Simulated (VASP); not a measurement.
# AlInSb2 (Pm) in VASP: further runs

Runs on AlInSb2. Level: PBEsol. Tasks: single point.

All numbers are computed with VASP 6.6.1; they aren't measurements. Logs are shortened: lines on timing, memory, paths and dates and some standing lists are left out, and cuts for length are marked.

### 1 The cell of the first run

It takes space group Pm (No. 6, monoclinic). The conventional cell has a = 4.478 Å, b = 4.478 Å, c = 6.331 Å, α = 90.00°, β = 90.00°, γ = 90.00°. Within 3.5 Å of Al (site symmetry m) lie 4 Sb at 2.68 to 2.72 Å. Within 3.7 Å of In (site symmetry m) lie 4 Sb at 2.77 to 2.85 Å. Within 3.5 Å of Sb (site symmetry m) lie 2 Al at 2.68 to 2.69 Å and 2 In at 2.85 Å. Sb (site symmetry m) has 2 Al at 2.72 Å and 2 In at 2.77 to 2.84 Å within 3.6 Å.

### 2 Single point, PBEsol (atoms displaced along a vibrational mode)

The input, INCAR:

```
PREC     = Accurate       # precision mode
ENCUT    = 500            # plane-wave cutoff, eV
EDIFF    = 1E-6           # SCF threshold, eV
ISMEAR   = 0              # smearing method
SIGMA    = 0.05           # smearing width, eV
LREAL    = False          # projectors in reciprocal space
LASPH    = True           # aspherical terms in the spheres
NELM     = 120            # most SCF steps
ALGO     = Normal         # electronic algorithm
ISIF     = 2              # what is computed and relaxed
LWAVE    = False          # write WAVECAR
LCHARG   = True           # write CHGCAR
GGA      = PS             # functional
LELF     = True           # ELF
LVHAR    = True         
NBANDS   = 21             # bands
GGA_COMPAT= False
```

The input, KPOINTS:

```
Automatic mesh
0
Gamma
  8 8 6
```

The input, POSCAR:

```
AlInSb2
1.0
    4.4775490545      0.0000000000      0.0000000000
    0.0000000000      4.4775490545      0.0000000000
    0.0000000000      0.0000000000      6.3307047623
Al In Sb
1 1 2
Direct
    0.0000000000     -0.0670009410      0.0000000000
    0.5000000000      0.5464534215      0.5000000000
    0.0000000000      0.4340611040      0.2334933420
    0.5000000000      0.0369811062      0.7665066580
```

Potentials or basis: VASP PAW PBE potentials, release 64 (Al, In_d, Sb).

The run is started by

```bash
> cat potpaw_PBE.64/Al/POTCAR potpaw_PBE.64/In_d/POTCAR potpaw_PBE.64/Sb/POTCAR > POTCAR
> mpirun -np 1 vasp_std > vasp.out
```

OUTCAR:

```text
PREC = Accurate
   ENCUT = 500
   EDIFF = 1E-6
   ISMEAR = 0
   LREAL = False
   LASPH = True
   NELM = 120
   ISIF = 2
   GGA = PS

 ion  position               nearest neighbor table
   1  0.000  0.933  0.000-   3 2.68   3 2.69   4 2.72   4 2.72
   2  0.500  0.546  0.500-   4 2.77   4 2.84   3 2.85   3 2.85
   3  0.000  0.434  0.233-   1 2.68   1 2.69   2 2.85   2 2.85
   4  0.500  0.037  0.767-   1 2.72   1 2.72   2 2.77   2 2.84

  LATTYP: Found a simple tetragonal cell.
 ALAT       =     4.4775490545
 C/A-ratio  =     1.4138772541

  Lattice vectors:

 A1 = (   4.4775490545,   0.0000000000,   0.0000000000)
 A2 = (   0.0000000000,   4.4775490545,   0.0000000000)
 A3 = (   0.0000000000,   0.0000000000,   6.3307047623)

Analysis of symmetry for initial positions (statically):
=====================================================================
 Subroutine PRICEL returns:
 Original cell was already a primitive cell.

 Routine SETGRP: Setting up the symmetry group for a
 simple tetragonal supercell.

 Subroutine GETGRP returns: Found  2 space group operations
 (whereof  2 operations were pure point group operations)
 out of a pool of 16 trial point group operations.

The static configuration has the point symmetry C_1h.

Analysis of symmetry for dynamics (positions and initial velocities):
=====================================================================
 Subroutine PRICEL returns:
 Original cell was already a primitive cell.

 Routine SETGRP: Setting up the symmetry group for a
 simple tetragonal supercell.

 Subroutine GETGRP returns: Found  2 space group operations
 (whereof  2 operations were pure point group operations)
 out of a pool of 16 trial point group operations.

The dynamic configuration has the point symmetry C_1h.

 Subroutine INISYM returns: Found  2 space group operations
 (whereof  2 operations are pure point group operations),
 and found     1 'primitive' translations

----------------------------------------------------------------------------------------

                                     Primitive cell

  volume of cell :     126.9208

  direct lattice vectors                    reciprocal lattice vectors
     4.477549054  0.000000000  0.000000000     0.223336470  0.000000000  0.000000000
     0.000000000  4.477549054  0.000000000     0.000000000  0.223336470  0.000000000
     0.000000000  0.000000000  6.330704762     0.000000000  0.000000000  0.157960296

  length of vectors
     4.477549054  4.477549054  6.330704762     0.223336470  0.223336470  0.157960296

  position of ions in fractional coordinates (direct lattice)
     0.000000000  0.932999059  0.000000000
     0.500000000  0.546453421  0.500000000
     0.000000000  0.434061104  0.233493342
     0.500000000  0.036981106  0.766506658

  ion indices of the primitive-cell ions
   primitive index   ion index
                 1           1
                 2           2
                 3           3
                 4           4

----------------------------------------------------------------------------------------

 KPOINTS: Automatic mesh

Automatic generation of k-mesh.
 Grid dimensions read from file:
 generate k-points for:    8    8    6

 Generating k-lattice:

  Cartesian coordinates                     Fractional coordinates (reciprocal lattice)
     0.027917059  0.000000000  0.000000000     0.125000000  0.000000000  0.000000000
     0.000000000  0.027917059  0.000000000     0.000000000  0.125000000  0.000000000
     0.000000000  0.000000000  0.026326716     0.000000000  0.000000000  0.166666667

  Length of vectors
     0.027917059  0.027917059  0.026326716

  Shift w.r.t. Gamma in fractional coordinates (k-lattice)
     0.000000000  0.000000000  0.000000000

 Subroutine IBZKPT returns following result:
 ===========================================

 Found    130 irreducible k-points:

 Following reciprocal coordinates:
            Coordinates               Weight
  0.000000  0.000000  0.000000      1.000000
  0.125000  0.000000  0.000000      2.000000
  0.000000  0.125000  0.000000      2.000000
  0.250000  0.000000  0.000000      2.000000
  0.000000  0.250000  0.000000      2.000000
  0.375000  0.000000  0.000000      2.000000
[... 16 lines left out ...]
  0.500000  0.375000  0.000000      2.000000
 -0.375000  0.500000  0.000000      2.000000
 [... further k-points ...]
   k-points           NKPTS =    130   k-points in BZ     NKDIM =    130   number of bands    NBANDS=     21
   number of dos      NEDOS =    301   number of ions     NIONS =      4
   total plane-waves  NPLWV =  62208
   dimension x,y,z NGX =    36 NGY =   36 NGZ =   48
   dimension x,y,z NGXF=    72 NGYF=   72 NGZF=   96
   ions per type =               1   1   2
   NGX,Y,Z   is equivalent  to a cutoff of  13.37, 13.37, 12.60 a.u.
   NGXF,Y,Z  is equivalent  to a cutoff of  26.73, 26.73, 25.21 a.u.
 SYSTEM =  unknown system
[... 80 lines left out ...]
      2      -9.6120      2.00000
      3      -9.5974      2.00000
      4      -9.5515      2.00000
      5      -9.5444      2.00000
      6      -5.8005      2.00000
[... 13 lines left out ...]
     20      10.6620      0.00000
     21      11.3667      0.00000

 k-point     3 :       0.0000    0.1250    0.0000
  band No.  band energies     occupation
      1      -9.6602      2.00000
      2      -9.6143      2.00000
      3      -9.5921      2.00000
      4      -9.5516      2.00000
      5      -9.5445      2.00000
      6      -5.7992      2.00000
[... 13 lines left out ...]
     20      10.8253      0.00000
     21      11.2201      0.00000

 k-point     4 :       0.2500    0.0000    0.0000
  band No.  band energies     occupation
      1      -9.6499      2.00000
      2      -9.6119      2.00000
      3      -9.6089      2.00000
      4      -9.5489      2.00000
      5      -9.5470      2.00000
      6      -5.5306      2.00000
[... 13 lines left out ...]
     20      10.5107      0.00000
     21      11.0682      0.00000

 k-point     5 :       0.0000    0.2500    0.0000
  band No.  band energies     occupation
      1      -9.6618      2.00000
      2      -9.6157      2.00000
      3      -9.5915      2.00000
      4      -9.5488      2.00000
      5      -9.5477      2.00000
      6      -5.5259      2.00000
[... 13 lines left out ...]
     20      10.4600      0.00000
     21      11.0689      0.00000

 k-point     6 :       0.3750    0.0000    0.0000
  band No.  band energies     occupation
      1      -9.6423      2.00000
      2      -9.6224      2.00000
      3      -9.6097      2.00000
      4      -9.5510      2.00000
      5      -9.5444      2.00000
      6      -5.1191      2.00000
[... 13 lines left out ...]
     20      10.1542      0.00000
     21      10.4522      0.00000

 k-point     7 :       0.0000    0.3750    0.0000
  band No.  band energies     occupation
      1      -9.6681      2.00000
      2      -9.6129      2.00000
      3      -9.5908      2.00000
      4      -9.5509      2.00000
      5      -9.5452      2.00000
      6      -5.1154      2.00000
[... 13 lines left out ...]
     20      10.0850      0.00000
     21      10.6224      0.00000
[... 291 lines left out ...]
      1      -9.6474      2.00000
      2      -9.6371      2.00000
      3      -9.5884      2.00000
      4      -9.5579      2.00000
      5      -9.5414      2.00000
      6      -4.3721      2.00000
[... 13 lines left out ...]
     20      11.7185      0.00000
     21      11.7928      0.00000

 k-point    21 :      -0.2500    0.5000    0.0000
  band No.  band energies     occupation
      1      -9.6680      2.00000
      2      -9.6202      2.00000
      3      -9.5832      2.00000
      4      -9.5579      2.00000
      5      -9.5418      2.00000
      6      -4.4575      2.00000
[... 13 lines left out ...]
     20      11.6833      0.00000
     21      11.9694      0.00000

 k-point    22 :       0.3750    0.3750    0.0000
  band No.  band energies     occupation
      1      -9.6609      2.00000
      2      -9.6311      2.00000
      3      -9.5789      2.00000
      4      -9.5603      2.00000
      5      -9.5411      2.00000
      6      -4.4263      2.00000
[... 13 lines left out ...]
     20      11.9576      0.00000
     21      12.2576      0.00000

 k-point    23 :       0.5000    0.3750    0.0000
  band No.  band energies     occupation
      1      -9.6595      2.00000
      2      -9.6360      2.00000
      3      -9.5756      2.00000
      4      -9.5618      2.00000
      5      -9.5401      2.00000
      6      -4.0904      2.00000
[... 13 lines left out ...]
     20      12.6142      0.00000
     21      12.6268      0.00000

 k-point    24 :      -0.3750    0.5000    0.0000
  band No.  band energies     occupation
      1      -9.6655      2.00000
      2      -9.6308      2.00000
      3      -9.5743      2.00000
      4      -9.5618      2.00000
      5      -9.5402      2.00000
      6      -4.1607      2.00000
[... 13 lines left out ...]
     20      12.5964      0.00000
     21      12.7948      0.00000

 [... further k-points ...]
[... 5 lines left out ...]
  --------------------------------------------------------------------------------------
  -------------------------------------------------------------------------------------
  Total       -0.8518632     -0.0587465     -0.3464480      0.0000000      0.3146315      0.0000000
  in kB      -10.7534469     -0.7415827     -4.3733671      0.0000000      3.9717326      0.0000000
  external PRESSURE =      -5.2894656 kB  Pullay stress =       0.0000000 kB

 VOLUME and BASIS-vectors are now :
 -----------------------------------------------------------------------------
  energy-cutoff  :      500.00
  volume of cell :      126.92
      direct lattice vectors                 reciprocal lattice vectors
     4.477549054  0.000000000  0.000000000     0.223336470  0.000000000  0.000000000
     0.000000000  4.477549054  0.000000000     0.000000000  0.223336470  0.000000000
     0.000000000  0.000000000  6.330704762     0.000000000  0.000000000  0.157960296

 POSITION                                       TOTAL-FORCE (eV/Angst)
 -----------------------------------------------------------------------------------
      0.00000      4.17755      0.00000         0.000000      0.112475     -0.228131
      2.23877      2.44677      3.16535         0.000000     -0.263773     -0.314299
      0.00000      1.94353      1.47818         0.000000      0.368856      0.277296
      2.23877      0.16558      4.85253         0.000000     -0.217558      0.265133
 -----------------------------------------------------------------------------------
    total drift:                                0.000000     -0.000642      0.000039

  FREE ENERGIE OF THE ION-ELECTRON SYSTEM (eV)
  ---------------------------------------------------
  free  energy   TOTEN  =       -16.4373543228 eV

  energy  without entropy=      -16.4373543158  energy(sigma->0) =      -16.43735432
```

It took 5.2 min on 1 thread of Oxide Virtual Turin-like, shared host; peak memory 0.45 GiB.

Results:

| Property | Result |
| --- | --- |
| Free energy | -16.4374 eV |
| Pressure | -0.5 GPa |
| Largest force | 0.461 eV/Å |
| Band gap on the k mesh | 0.32 eV |

Forces in eV/Å, atoms in the order of the input:
```
Al   0.000  0.112 -0.228
In   0.000 -0.264 -0.314
Sb   0.000  0.369  0.277
Sb   0.000 -0.218  0.265
```

Levels at points of the mesh, in eV from the valence-band top:
| k point | band 9 | band 10 | band 11 | band 12 | band 13 | band 14 | band 15 | band 16 | band 17 | band 18 |
| --- | --- | --- | --- | --- | --- | --- | --- | --- | --- | --- |
| (0.00, 0.00, 0.00) | -2.43 | -2.37 | -0.56 | -0.23 | 0.00 | 0.32 | 1.06 | 1.35 | 2.81 | 2.85 |
| (0.50, 0.00, 0.00) | -4.66 | -3.05 | -2.79 | -1.50 | -1.02 | 1.69 | 2.26 | 4.02 | 4.13 | 4.35 |
| (0.00, 0.50, 0.00) | -4.61 | -3.13 | -2.82 | -1.35 | -0.83 | 1.75 | 2.40 | 3.98 | 3.99 | 4.35 |
| (0.50, 0.50, 0.00) | -5.74 | -2.47 | -2.34 | -2.28 | -2.22 | 0.51 | 0.91 | 0.95 | 1.45 | 7.82 |
| (0.00, 0.00, 0.50) | -3.31 | -1.88 | -1.75 | -1.40 | -1.25 | 1.23 | 1.51 | 2.28 | 2.62 | 5.03 |
| (0.50, 0.00, 0.50) | -5.45 | -1.45 | -1.02 | -0.97 | -0.90 | 0.44 | 0.73 | 3.19 | 3.27 | 3.42 |
| (0.00, 0.50, 0.50) | -5.56 | -1.30 | -1.19 | -1.10 | -0.72 | 0.43 | 0.78 | 3.35 | 3.37 | 3.47 |
| (0.50, 0.50, 0.50) | -5.61 | -3.25 | -3.05 | -2.87 | -2.83 | 3.10 | 3.18 | 3.98 | 3.99 | 4.13 |

Caveat: the cell differs from its parent crystal (atoms displaced along a vibrational mode); semilocal functionals underestimate gaps, and a narrow one can read as zero; the PAW data sets were made with another functional, which shifts forces and pressure a little; spin-orbit coupling is left out, which moves the levels of the heavy elements. A k mesh can miss the band edges.

### 3 Single point, PBEsol (atoms displaced along a vibrational mode)

The input, INCAR:

```
SYSTEM = AlInSb2
ALGO     = Normal         ! electronic algorithm
EDIFF    = 1E-6           ! SCF threshold, eV
ENCUT    = 500            ! plane-wave cutoff, eV
GGA      = PS             ! functional
GGA_COMPAT= .FALSE.      
ISIF     = 2              ! what is computed and relaxed
ISMEAR   = 0              ! smearing method
LASPH    = .TRUE.         ! aspherical terms in the spheres
LCHARG   = .FALSE.        ! write CHGCAR
LREAL    = .FALSE.        ! projectors in reciprocal space
LWAVE    = .FALSE.        ! write WAVECAR
NBANDS   = 21             ! bands
NELM     = 120            ! most SCF steps
PREC     = Accurate       ! precision mode
SIGMA    = 0.05           ! smearing width, eV
```

The input, KPOINTS:

```
k-points
0
G
  8 8 6
  0 0 0
```

The input, POSCAR:

```
AlInSb2
1.0
    4.4775490545      0.0000000000      0.0000000000
    0.0000000000      4.4775490545      0.0000000000
    0.0000000000      0.0000000000      6.3307047623
Al In Sb
1 1 2
Direct
    0.0000000000      0.0502507057      0.0000000000
    0.5000000000      0.4651599339      0.5000000000
    0.0000000000      0.5494541720      0.2334933420
    0.5000000000     -0.0277358297      0.7665066580
```

Potentials or basis: VASP PAW PBE potentials, release 64 (Al, In_d, Sb).

The run is started by

```bash
> cat potpaw_PBE.64/Al/POTCAR potpaw_PBE.64/In_d/POTCAR potpaw_PBE.64/Sb/POTCAR > POTCAR
> mpirun -np 1 vasp_std > vasp.out
```

Run time: 5.4 min. Hardware: 1 thread of Oxide Virtual Turin-like, shared host; peak memory 0.45 GiB.

It converged, with:

```yaml
Free_energy: -16.4859 eV
Pressure: -0.3 GPa
Largest_force: 0.307 eV/Å
Band_gap_on_the_k_mesh: 0.40 eV
```

Forces on the atoms (eV/Å):
```
Al   0.000 -0.070 -0.134
In   0.000  0.179 -0.186
Sb   0.000 -0.254  0.173
Sb   0.000  0.144  0.146
```

Stress tensor (GPa, compression positive):
```
-0.58  0.00  0.00
 0.00  0.04 -0.29
 0.00 -0.29 -0.21
```

Levels at points of the mesh, in eV from the valence-band top:
| k point | band 10 | band 11 | band 12 | band 13 | band 14 | band 15 | band 16 | band 17 |
| --- | --- | --- | --- | --- | --- | --- | --- | --- |
| (0.00, 0.00, 0.00) | -2.34 | -0.37 | -0.19 | 0.00 | 0.40 | 1.16 | 1.33 | 2.87 |
| (0.50, 0.00, 0.00) | -3.00 | -2.75 | -1.42 | -0.94 | 1.79 | 2.37 | 4.14 | 4.24 |
| (0.00, 0.50, 0.00) | -3.05 | -2.76 | -1.33 | -0.82 | 1.82 | 2.44 | 4.13 | 4.14 |
| (0.50, 0.50, 0.00) | -2.42 | -2.30 | -2.26 | -2.18 | 0.64 | 1.03 | 1.05 | 1.58 |
| (0.00, 0.00, 0.50) | -1.80 | -1.73 | -1.31 | -1.23 | 1.29 | 1.56 | 2.42 | 2.75 |
| (0.50, 0.00, 0.50) | -1.38 | -1.02 | -0.95 | -0.83 | 0.53 | 0.82 | 3.29 | 3.42 |
| (0.00, 0.50, 0.50) | -1.29 | -1.12 | -1.03 | -0.72 | 0.52 | 0.85 | 3.38 | 3.48 |
| (0.50, 0.50, 0.50) | -3.18 | -2.98 | -2.82 | -2.80 | 3.31 | 3.42 | 4.02 | 4.11 |

Caveat: the cell differs from its parent crystal (atoms displaced along a vibrational mode); semilocal functionals underestimate gaps, and a narrow one can read as zero; the PAW data sets were made with another functional, which shifts forces and pressure a little; spin-orbit coupling is left out, which moves the levels of the heavy elements. A k mesh can miss the band edges.

### 4 Single point, PBEsol (atoms displaced along a vibrational mode)

The input, INCAR:

```
PREC = Accurate
ENCUT = 500
EDIFF = 1E-6
ISMEAR = 0
SIGMA = 0.05
LREAL = F
LASPH = T
NELM = 120
ALGO = Normal
ISIF = 2
LWAVE = F
LCHARG = F
GGA = PS
NBANDS = 21
GGA_COMPAT = F
```

The input, KPOINTS:

```
regular mesh
0
Gamma
  8 8 6
```

The input, POSCAR:

```
AlInSb2
1.0
    4.4775490545      0.0000000000      0.0000000000
    0.0000000000      4.4775490545      0.0000000000
    0.0000000000      0.0000000000      6.3307047623
Al In Sb
1 1 2
Direct
    0.0000000000     -0.0335004705      0.0000000000
    0.5000000000      0.5232267108      0.5000000000
    0.0000000000      0.4670305520      0.2334933420
    0.5000000000      0.0184905531      0.7665066580
```

The run is started by

```bash
> cat potpaw_PBE.64/Al/POTCAR potpaw_PBE.64/In_d/POTCAR potpaw_PBE.64/Sb/POTCAR > POTCAR
> mpirun -np 1 vasp_std > vasp.out
```

Run time: 4 min. Hardware: 1 thread of Oxide Virtual Turin-like, shared host; peak memory 0.45 GiB.

The run converged. Its results:

```
Free energy            : -16.5171 eV
Pressure               : 0.0 GPa
Largest force          : 0.182 eV/Å
Band gap on the k mesh : 0.46 eV
```

Forces on the atoms (eV/Å):
```
Al   0.000  0.039 -0.061
In   0.000 -0.109 -0.086
Sb   0.000  0.156  0.093
Sb   0.000 -0.085  0.054
```

Stress tensor (GPa, compression positive):
```
-0.19  0.00  0.00
 0.00  0.10  0.19
 0.00  0.19 -0.03
```

Levels at points of the mesh, in eV from the valence-band top:
```csv
k point,band 11,band 12,band 13,band 14,band 15,band 16
"(0.00, 0.00, 0.00)",-0.24,-0.12,0.00,0.46,1.24,1.31
"(0.50, 0.00, 0.00)",-2.72,-1.36,-0.87,1.86,2.44,4.25
"(0.00, 0.50, 0.00)",-2.72,-1.32,-0.82,1.88,2.48,4.25
"(0.50, 0.50, 0.00)",-2.26,-2.24,-2.15,0.74,1.11,1.12
"(0.00, 0.00, 0.50)",-1.72,-1.24,-1.21,1.33,1.59,2.53
"(0.50, 0.00, 0.50)",-1.02,-0.94,-0.77,0.59,0.90,3.36
"(0.00, 0.50, 0.50)",-1.06,-0.98,-0.72,0.58,0.91,3.39
"(0.50, 0.50, 0.50)",-2.92,-2.78,-2.77,3.50,3.63,4.00
```

Caveat: the cell differs from its parent crystal (atoms displaced along a vibrational mode); semilocal functionals underestimate gaps, and a narrow one can read as zero; the PAW data sets were made with another functional, which shifts forces and pressure a little; spin-orbit coupling is left out, which moves the levels of the heavy elements. A k mesh can miss the band edges.

### 5 Overview

```tsv
cell	gap on the mesh (eV)	pressure (GPa)	largest force (eV/Å)
as given, atomic positions A	0.32	-0.5	0.46
as given, atomic positions B	0.40	-0.3	0.31
as given, atomic positions C	0.46	0.0	0.18
```

Alike in all rows: task single point; level PBEsol; potentials or basis VASP PAW PBE potentials, release 64 (Al, In_d, Sb); no spin polarisation; k mesh 8 × 8 × 6; cutoff (eV) 500; smearing gaussian 0.05 eV.

Caveats: semilocal functionals underestimate gaps, and a narrow one can read as zero; the PAW data sets were made with another functional, which shifts forces and pressure a little; spin-orbit coupling is left out, which moves the levels of the heavy elements.

Total energies depend on the potentials used, so only differences within one code and one set of settings carry meaning.
